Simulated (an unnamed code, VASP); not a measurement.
## Cross-check of SiO2 between VASP and the unnamed code

One calculation is typed for both programs; each brings its own data sets and cutoff. How far apart do they land?

Calculated with the unnamed code; plane waves, with VASP 6.6.1 beside it; single point at PBEsol.

### 1. The starting structure

The cell holds 72 atoms: 24 Si and 48 O. Cell: a = 9.894 Å, b = 9.894 Å, c = 10.894 Å, α = 90.0°, β = 90.0°, γ = 120.0°. It derives from SiO2.

### 2. The unnamed code: single point, PBEsol

The unnamed code runs on its default PAW (the set named soft_2) files.

A single point gives forces, pressure and levels at one fixed geometry, so differences don't come from the geometry; what else differs is listed under the comparison.

Input file input.yaml:

```yaml
crystal:
  lattice:
    - [9.8935550676, 0.0, 0.0]
    - [-4.9467775338, 8.5680700224, 0.0]
    - [0.0, 0.0, 10.8936535972]
  atoms:
    - { symbol: Si, position: [0.2349076362, 0.0, 0.3333333334] }
    - { symbol: Si, position: [0.2349076362, 0.0, 0.8333333334] }
    - { symbol: Si, position: [0.2349076362, 0.5, 0.3333333334] }
    - { symbol: Si, position: [0.2349076362, 0.5, 0.8333333334] }
    - { symbol: Si, position: [0.7349076362, 0.0, 0.3333333334] }
    - { symbol: Si, position: [0.7349076362, 0.0, 0.8333333334] }
    - { symbol: Si, position: [0.7349076362, 0.5, 0.3333333334] }
    - { symbol: Si, position: [0.7349076362, 0.5, 0.8333333334] }
    - { symbol: Si, position: [0.2650923638, 0.2650923638, 0.0] }
    - { symbol: Si, position: [0.2650923638, 0.2650923638, 0.5] }
    - { symbol: Si, position: [0.2650923638, 0.7650923638, 0.0] }
    - { symbol: Si, position: [0.2650923638, 0.7650923638, 0.5] }
    - { symbol: Si, position: [0.7650923638, 0.2650923638, 0.0] }
    - { symbol: Si, position: [0.7650923638, 0.2650923638, 0.5] }
    - { symbol: Si, position: [0.7650923638, 0.7650923638, 0.0] }
    - { symbol: Si, position: [0.7650923638, 0.7650923638, 0.5] }
    - { symbol: Si, position: [0.0, 0.2349076362, 0.1666666666] }
    - { symbol: Si, position: [0.0, 0.2349076362, 0.6666666666] }
    - { symbol: Si, position: [0.0, 0.7349076362, 0.1666666666] }
    - { symbol: Si, position: [0.0, 0.7349076362, 0.6666666666] }
    - { symbol: Si, position: [0.5, 0.2349076362, 0.1666666666] }
    - { symbol: Si, position: [0.5, 0.2349076362, 0.6666666666] }
    - { symbol: Si, position: [0.5, 0.7349076362, 0.1666666666] }
    - { symbol: Si, position: [0.5, 0.7349076362, 0.6666666666] }
    - { symbol: O, position: [0.3659522304, 0.0722798524, 0.2256736172] }
    - { symbol: O, position: [0.3659522304, 0.0722798524, 0.7256736172] }
    - { symbol: O, position: [0.3659522304, 0.5722798524, 0.2256736172] }
    - { symbol: O, position: [0.3659522304, 0.5722798524, 0.7256736172] }
    - { symbol: O, position: [0.8659522304, 0.0722798524, 0.2256736172] }
    - { symbol: O, position: [0.8659522304, 0.0722798524, 0.7256736172] }
    - { symbol: O, position: [0.8659522304, 0.5722798524, 0.2256736172] }
    - { symbol: O, position: [0.8659522304, 0.5722798524, 0.7256736172] }
    - { symbol: O, position: [0.4277201476, 0.293672378, 0.0590069505] }
    - { symbol: O, position: [0.4277201476, 0.293672378, 0.5590069505] }
    - { symbol: O, position: [0.4277201476, 0.793672378, 0.0590069505] }
    - { symbol: O, position: [0.4277201476, 0.793672378, 0.5590069505] }
    - { symbol: O, position: [0.9277201476, 0.293672378, 0.0590069505] }
    - { symbol: O, position: [0.9277201476, 0.293672378, 0.5590069505] }
    - { symbol: O, position: [0.9277201476, 0.793672378, 0.0590069505] }
    - { symbol: O, position: [0.9277201476, 0.793672378, 0.5590069505] }
    - { symbol: O, position: [0.206327622, 0.1340477696, 0.3923402838] }
    - { symbol: O, position: [0.206327622, 0.1340477696, 0.8923402838] }
    - { symbol: O, position: [0.206327622, 0.6340477696, 0.3923402838] }
    - { symbol: O, position: [0.206327622, 0.6340477696, 0.8923402838] }
    - { symbol: O, position: [0.706327622, 0.1340477696, 0.3923402838] }
    - { symbol: O, position: [0.706327622, 0.1340477696, 0.8923402838] }
    - { symbol: O, position: [0.706327622, 0.6340477696, 0.3923402838] }
    - { symbol: O, position: [0.706327622, 0.6340477696, 0.8923402838] }
    - { symbol: O, position: [0.1340477696, 0.206327622, 0.1076597162] }
    - { symbol: O, position: [0.1340477696, 0.206327622, 0.6076597162] }
    - { symbol: O, position: [0.1340477696, 0.706327622, 0.1076597162] }
    - { symbol: O, position: [0.1340477696, 0.706327622, 0.6076597162] }
    - { symbol: O, position: [0.6340477696, 0.206327622, 0.1076597162] }
    - { symbol: O, position: [0.6340477696, 0.206327622, 0.6076597162] }
    - { symbol: O, position: [0.6340477696, 0.706327622, 0.1076597162] }
    - { symbol: O, position: [0.6340477696, 0.706327622, 0.6076597162] }
    - { symbol: O, position: [0.293672378, 0.4277201476, 0.4409930495] }
    - { symbol: O, position: [0.293672378, 0.4277201476, 0.9409930495] }
    - { symbol: O, position: [0.293672378, 0.9277201476, 0.4409930495] }
    - { symbol: O, position: [0.293672378, 0.9277201476, 0.9409930495] }
    - { symbol: O, position: [0.793672378, 0.4277201476, 0.4409930495] }
    - { symbol: O, position: [0.793672378, 0.4277201476, 0.9409930495] }
    - { symbol: O, position: [0.793672378, 0.9277201476, 0.4409930495] }
    - { symbol: O, position: [0.793672378, 0.9277201476, 0.9409930495] }
    - { symbol: O, position: [0.0722798524, 0.3659522304, 0.2743263828] }
    - { symbol: O, position: [0.0722798524, 0.3659522304, 0.7743263828] }
    - { symbol: O, position: [0.0722798524, 0.8659522304, 0.2743263828] }
    - { symbol: O, position: [0.0722798524, 0.8659522304, 0.7743263828] }
    - { symbol: O, position: [0.5722798524, 0.3659522304, 0.2743263828] }
    - { symbol: O, position: [0.5722798524, 0.3659522304, 0.7743263828] }
    - { symbol: O, position: [0.5722798524, 0.8659522304, 0.2743263828] }
    - { symbol: O, position: [0.5722798524, 0.8659522304, 0.7743263828] }
hamiltonian:
  xc: pbesol
  pseudopotentials: { kind: paw }
kpoints:
  mp_grid: { grid: [2, 2, 1] }
scf:
  occupations: { method: gaussian, width: 0.05 }
  n_extra_bands: 22
output:
  forces: true
  stress: true
  eigenvalues: true
```

Started as:

```
> dft run input.yaml --threads 16 --pin off --max-ram 36864MiB --backend cpu --events-out ev --progress --plain --runs-dir out
```

Numbers of over 12 decimals in the logs are rounded to 6 here.

The log of the run:

```text
scf.n_extra_bands = 22 over 192 filled bands (N_el = 384.0): the run solves 214 bands
Engine: dft, aarch64-unknown-linux-gnu
Pseudopotentials: kind: paw
Pseudopotential: Si, paw, valence charge 4, recommended cutoff 420 eV (normal), Si.paw
Pseudopotential: O, paw, valence charge 6, recommended cutoff 420 eV (normal), O.paw
Functional definition: PBEsol
  exchange = pbesol_x
  correlation = pbesol_c
Crystal: 72 atoms, lattice volume = 923.441 Å³
Basis set: ecut = 420 eV, 18049 PW (Γ), exchange–correlation on 144×144×150 points (8 copies of the dense FFT grid, shifted against one another)
Bands: 214, of which v1, the nominal top of the filled ones, is band 192 counted from 1 (191 counted from 0)
Symmetry: 48 space group operations
Space group: P3221 (ITA 154), of the structure as read, at distance tolerance 9.7e-5 Å
k-points: 2 of 4
Non-local potential: Si, projectors of the file, l = 0: 2, l = 1: 2, l = 2: 2
Non-local potential: O, projectors of the file, l = 0: 2, l = 1: 2, l = 2: 1
PAW form: soft (Blöchl's): semilocal exchange-correlation on the pseudo side does not see the compensation charge
PAW frozen core: Si, regenerated for the run's functional, and the local potential with it (the file was generated under x = pbe(κ = 0.804, μ = 0.219515), c = pbe(β = 0.066725))
PAW frozen core: O, regenerated for the run's functional, and the local potential with it (the file was generated under x = pbe(κ = 0.804, μ = 0.219515), c = pbe(β = 0.066725))
PAW one-centre angular grid: Si, 110 points (default); XC on 64 Gauss nodes
PAW one-centre angular grid: O, 110 points (default); XC on 64 Gauss nodes
Initial density: superposition of atomic densities (neutral atoms: chi_scale 0, normalization atom), corrected by the library's trained network
Initial wavefunctions: pseudopotential atomic-orbital guess
Functional: x = pbesol(κ = 0.804, μ = 0.123457), c = pbesol(β = 0.046)
SCF iter   1: F=—  HF=-41919.022621 eV  |F-HF|=—  |Δ(HF+E_count)|=         —  Δρ=1.21e-2  dr2=1.04e0  ethr=1.77e-3  ⟨swp⟩=7.0  Hψ=2181  notcnv=0  defer=11
preconditioner: auto → Resta (q_TF=auto, 2.357 Å⁻¹)  ε∞=3.5  [insulator: Δε(μ)=5.618 eV  Ē_g=15.186 eV  σ=0.050 eV  W_gap=1.00  n_scr=212 (ndim 8)  ℏωp=23.9 eV  f_vac=0.116  D(μ)=0.00/eV (n_scr^D=0)  ε∞_Penn≈3.5]
SCF iter   2: F=—  HF=-41918.721853 eV  |F-HF|=—  |Δ(HF+E_count)|=   3.01e-1  Δρ=1.53e-3  dr2=9.04e-3  ethr=2.70e-4  ⟨swp⟩=2.0  Hψ=814  notcnv=0  defer=30
SCF iter   3: F=—  HF=-41918.725548 eV  |F-HF|=—  |Δ(HF+E_count)|=   3.69e-3  Δρ=7.69e-4  dr2=3.65e-3  ethr=2.36e-6  ⟨swp⟩=2.0  Hψ=602  notcnv=0  defer=30
SCF iter   4: F=—  HF=-41918.727464 eV  |F-HF|=—  |Δ(HF+E_count)|=   1.92e-3  Δρ=2.79e-4  dr2=5.93e-4  ethr=9.52e-7  ⟨swp⟩=2.0  Hψ=624  notcnv=0  defer=30
SCF iter   5: F=—  HF=-41918.727842 eV  |F-HF|=—  |Δ(HF+E_count)|=   3.78e-4  Δρ=4.78e-5  dr2=2.21e-5  ethr=1.54e-7  ⟨swp⟩=3.0  Hψ=923  notcnv=0  defer=30
SCF iter   6: F=—  HF=-41918.726740 eV  |F-HF|=—  |Δ(HF+E_count)|=   1.10e-3  Δρ=4.85e-6  dr2=2.67e-7  ethr=5.77e-9  ⟨swp⟩=2.0  Hψ=720  notcnv=0  defer=30
SCF iter   7: F=-41918.726741 eV  HF=-41918.726741 eV  |F-HF|=1.85e-8  |Δ(HF+E_count)|=   6.89e-7  Δρ=1.28e-6  dr2=1.23e-8  ethr=2.60e-11  ⟨swp⟩=15.0  Hψ=2348  notcnv=0
SCF 1 converged in 7 iterations: F = -41918.726741 eV  dr2 = 1.23e-8
  greatest PAW one-centre occupation: 0.860 electrons in one spin orbital (limit 2), on the O atom at site 63 (counted from 0), in its partial waves of l = 0
SCF converged after 7 iterations
Free energy (F): -41918.726741 eV
Harris-Foulkes:  -41918.726741 eV  (|F-HF|=1.85e-8)
Internal energy: -41918.726741 eV  (E = F + TS)
E sigma→0 (E₀):  -41918.726741 eV
Fermi energy:    5.113388 eV
--- Per-component energies (eV) ---
  E_band       = -1722.447864
  E_kinetic    = 9613.815831
  E_local      = -23649.476423  (includes V_loc(G=0)·N_el)
  E_nonlocal   = 2901.481991
  E_hartree    = 8445.635469
  E_xc         = -4834.527664
  E_vxc        = -5644.697969  (∫ρ·V_xc dr)
  E_paw        = -19340.081067  (= ΣΔE_a)
  E_vpaw       = -1834.957716  (= ΣTr[D̂ρ^β])
  E_aug_tail   = 0.124572  (compensation charges beyond the density's cutoff)
  E_ewald      = -15058.150725
  E_core_change = 2.451275  (= ΣΔE_core)
  E_smearing   = -0.000000  (= −TS)
  E_closure    = 0.000000  (closes the sum)
  Σ components = -41918.726741   (vs F -41918.726741, Δ=0.00e0)
--- Forces (eV/Å), atoms counted from 1 ---
  atom   1  Si     0.01628299    -0.00000000     0.00000000
  atom   2  Si     0.01628299    -0.00000000     0.00000000
  atom   3  Si     0.01628299    -0.00000000     0.00000000
  atom   4  Si     0.01628299    -0.00000000     0.00000000
  atom   5  Si     0.01628299    -0.00000000     0.00000000
  atom   6  Si     0.01628299    -0.00000000     0.00000000
  atom   7  Si     0.01628299    -0.00000000     0.00000000
  atom   8  Si     0.01628299    -0.00000000     0.00000000
  atom   9  Si    -0.00814149    -0.01410148    -0.00000000
  atom  10  Si    -0.00814149    -0.01410148    -0.00000000
  atom  11  Si    -0.00814149    -0.01410148    -0.00000000
  atom  12  Si    -0.00814149    -0.01410148    -0.00000000
  atom  13  Si    -0.00814149    -0.01410148    -0.00000000
  atom  14  Si    -0.00814149    -0.01410148    -0.00000000
  atom  15  Si    -0.00814149    -0.01410148    -0.00000000
  atom  16  Si    -0.00814149    -0.01410148    -0.00000000
  atom  17  Si    -0.00814149     0.01410148    -0.00000000
  atom  18  Si    -0.00814149     0.01410148    -0.00000000
  atom  19  Si    -0.00814149     0.01410148    -0.00000000
  atom  20  Si    -0.00814149     0.01410148    -0.00000000
  atom  21  Si    -0.00814149     0.01410148    -0.00000000
  atom  22  Si    -0.00814149     0.01410148    -0.00000000
  atom  23  Si    -0.00814149     0.01410148    -0.00000000
  atom  24  Si    -0.00814149     0.01410148    -0.00000000
[...]
atom  65  O      0.01533609    -0.00241050    -0.02993940
  atom  66  O      0.01533609    -0.00241050    -0.02993940
  atom  67  O      0.01533609    -0.00241050    -0.02993940
  atom  68  O      0.01533609    -0.00241050    -0.02993940
  atom  69  O      0.01533609    -0.00241050    -0.02993940
  atom  70  O      0.01533609    -0.00241050    -0.02993940
  atom  71  O      0.01533609    -0.00241050    -0.02993940
  atom  72  O      0.01533609    -0.00241050    -0.02993940
  max |Σ_I F_I| component: 1.01e-16 eV/Å
--- Stress (GPa, compression-positive) ---
       -0.446819       0.000000      -0.000000
        0.000000      -0.446819       0.000000
       -0.000000       0.000000      -0.627722
  P = ⅓ Tr σ = -0.5071 GPa (-5.071 kbar)
--- Band table (eV) ---
  k-point 0: bands = [... 188 lower, 2.1868, 2.2339, 2.2339, 2.2339, 7.9780, 9.9273, 9.9273, 10.2116, ... 18 higher]
  k-point 1: bands = [... 188 lower, 2.1270, 2.1270, 2.2480, 2.2480, 8.8620, 8.8620, 10.0814, 10.0814, ... 18 higher]
```

Elapsed: 5.2 s, on 16 threads of Arm Neoverse N1, shared host; peak memory 2.4 GiB.

The column dr2 measures how far the density is from self-consistency, as an energy; F and HF (Harris–Foulkes) agree once it is small.

The run ends at a pressure of -0.51 GPa, with forces up to 0.034 eV/Å.

(Continued in part 2 of 2.)

[Lines on the potential files, build, host, timing and source positions are cut from VASP's logs without a mark.]

[Logs are printed without paths, hosts, clocks, repeated set-up lines and the standing remarks that a program may print on its own settings, such as how far it seeks lower states.]

[Hosts, paths, dates, database ids (printed as entryN), source tags and the programs' standing remarks are cut or masked in the printed files.]
